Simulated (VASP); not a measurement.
## C: single point with LDA

The system is C.

```xyz
2
Lattice="0.0000 1.9489 3.9879 1.1252 0.0000 3.9879 1.1252 1.9489 0.0000" Properties=species:S:1:pos:R:3 pbc="T T T"
C     1.1252    0.6496    3.9879
C     1.1252    3.2481    3.9879
```

This isn't the form of C at room conditions, which is graphite.

| Item | Value |
| --- | --- |
| Program | VASP 6.6.1 |
| Task | single point |
| Functional | LDA |
| Potentials or basis | VASP PAW LDA potentials, release 64 (C) |
| Cutoff | 520 eV |
| k mesh | 14 × 14 × 14 |
| Occupations | gaussian, width 0.05 eV |
| Spin | no spin polarisation |
| Dipole correction | no |
| Further INCAR settings | ALGO = Fast; EDIFF = 1e-06; NBANDS = 11 |

| Item | Value |
| --- | --- |
| Pressure | 85.7 GPa |
| Band gap on the k mesh | 1.23 eV, indirect (least direct gap 1.32 eV) |

Stress tensor (GPa, compression positive):
```
129.36   0.00   0.00
  0.00 129.34   0.00
  0.00   0.00  -1.48
```

Levels at points of the mesh, in eV from the valence-band top:
```
           k point  band 1  band 2  band 3  band 4  band 5  band 6  band 7  band 8  band 9
(0.00, 0.00, 0.00)  -21.03   -8.76   -2.24   -2.24    2.38   10.83   10.84   15.59   18.74
(0.50, 0.00, 0.00)  -14.48  -14.32   -6.58   -2.36    2.25   10.98   12.70   12.87   18.97
(0.50, 0.50, 0.00)  -20.96   -9.43   -2.25   -2.24    6.29   10.82   10.83   11.18   15.61
(0.50, 0.00, 0.50)  -14.49  -14.34   -6.57   -2.16    2.62   10.98   11.47   11.61   18.94
(0.00, 0.50, 0.50)  -14.46  -14.30   -6.58   -2.56    1.93   10.95   14.21   15.21   18.74
```

Run time: 62 s on 1 thread of Intel(R) Xeon(R) Platinum 8488C (Sapphire Rapids), with other jobs on the host, peak memory 0.17 GiB.

Caveat: the pressure on the cell as given is tens of GPa. A k mesh can miss the band edges.
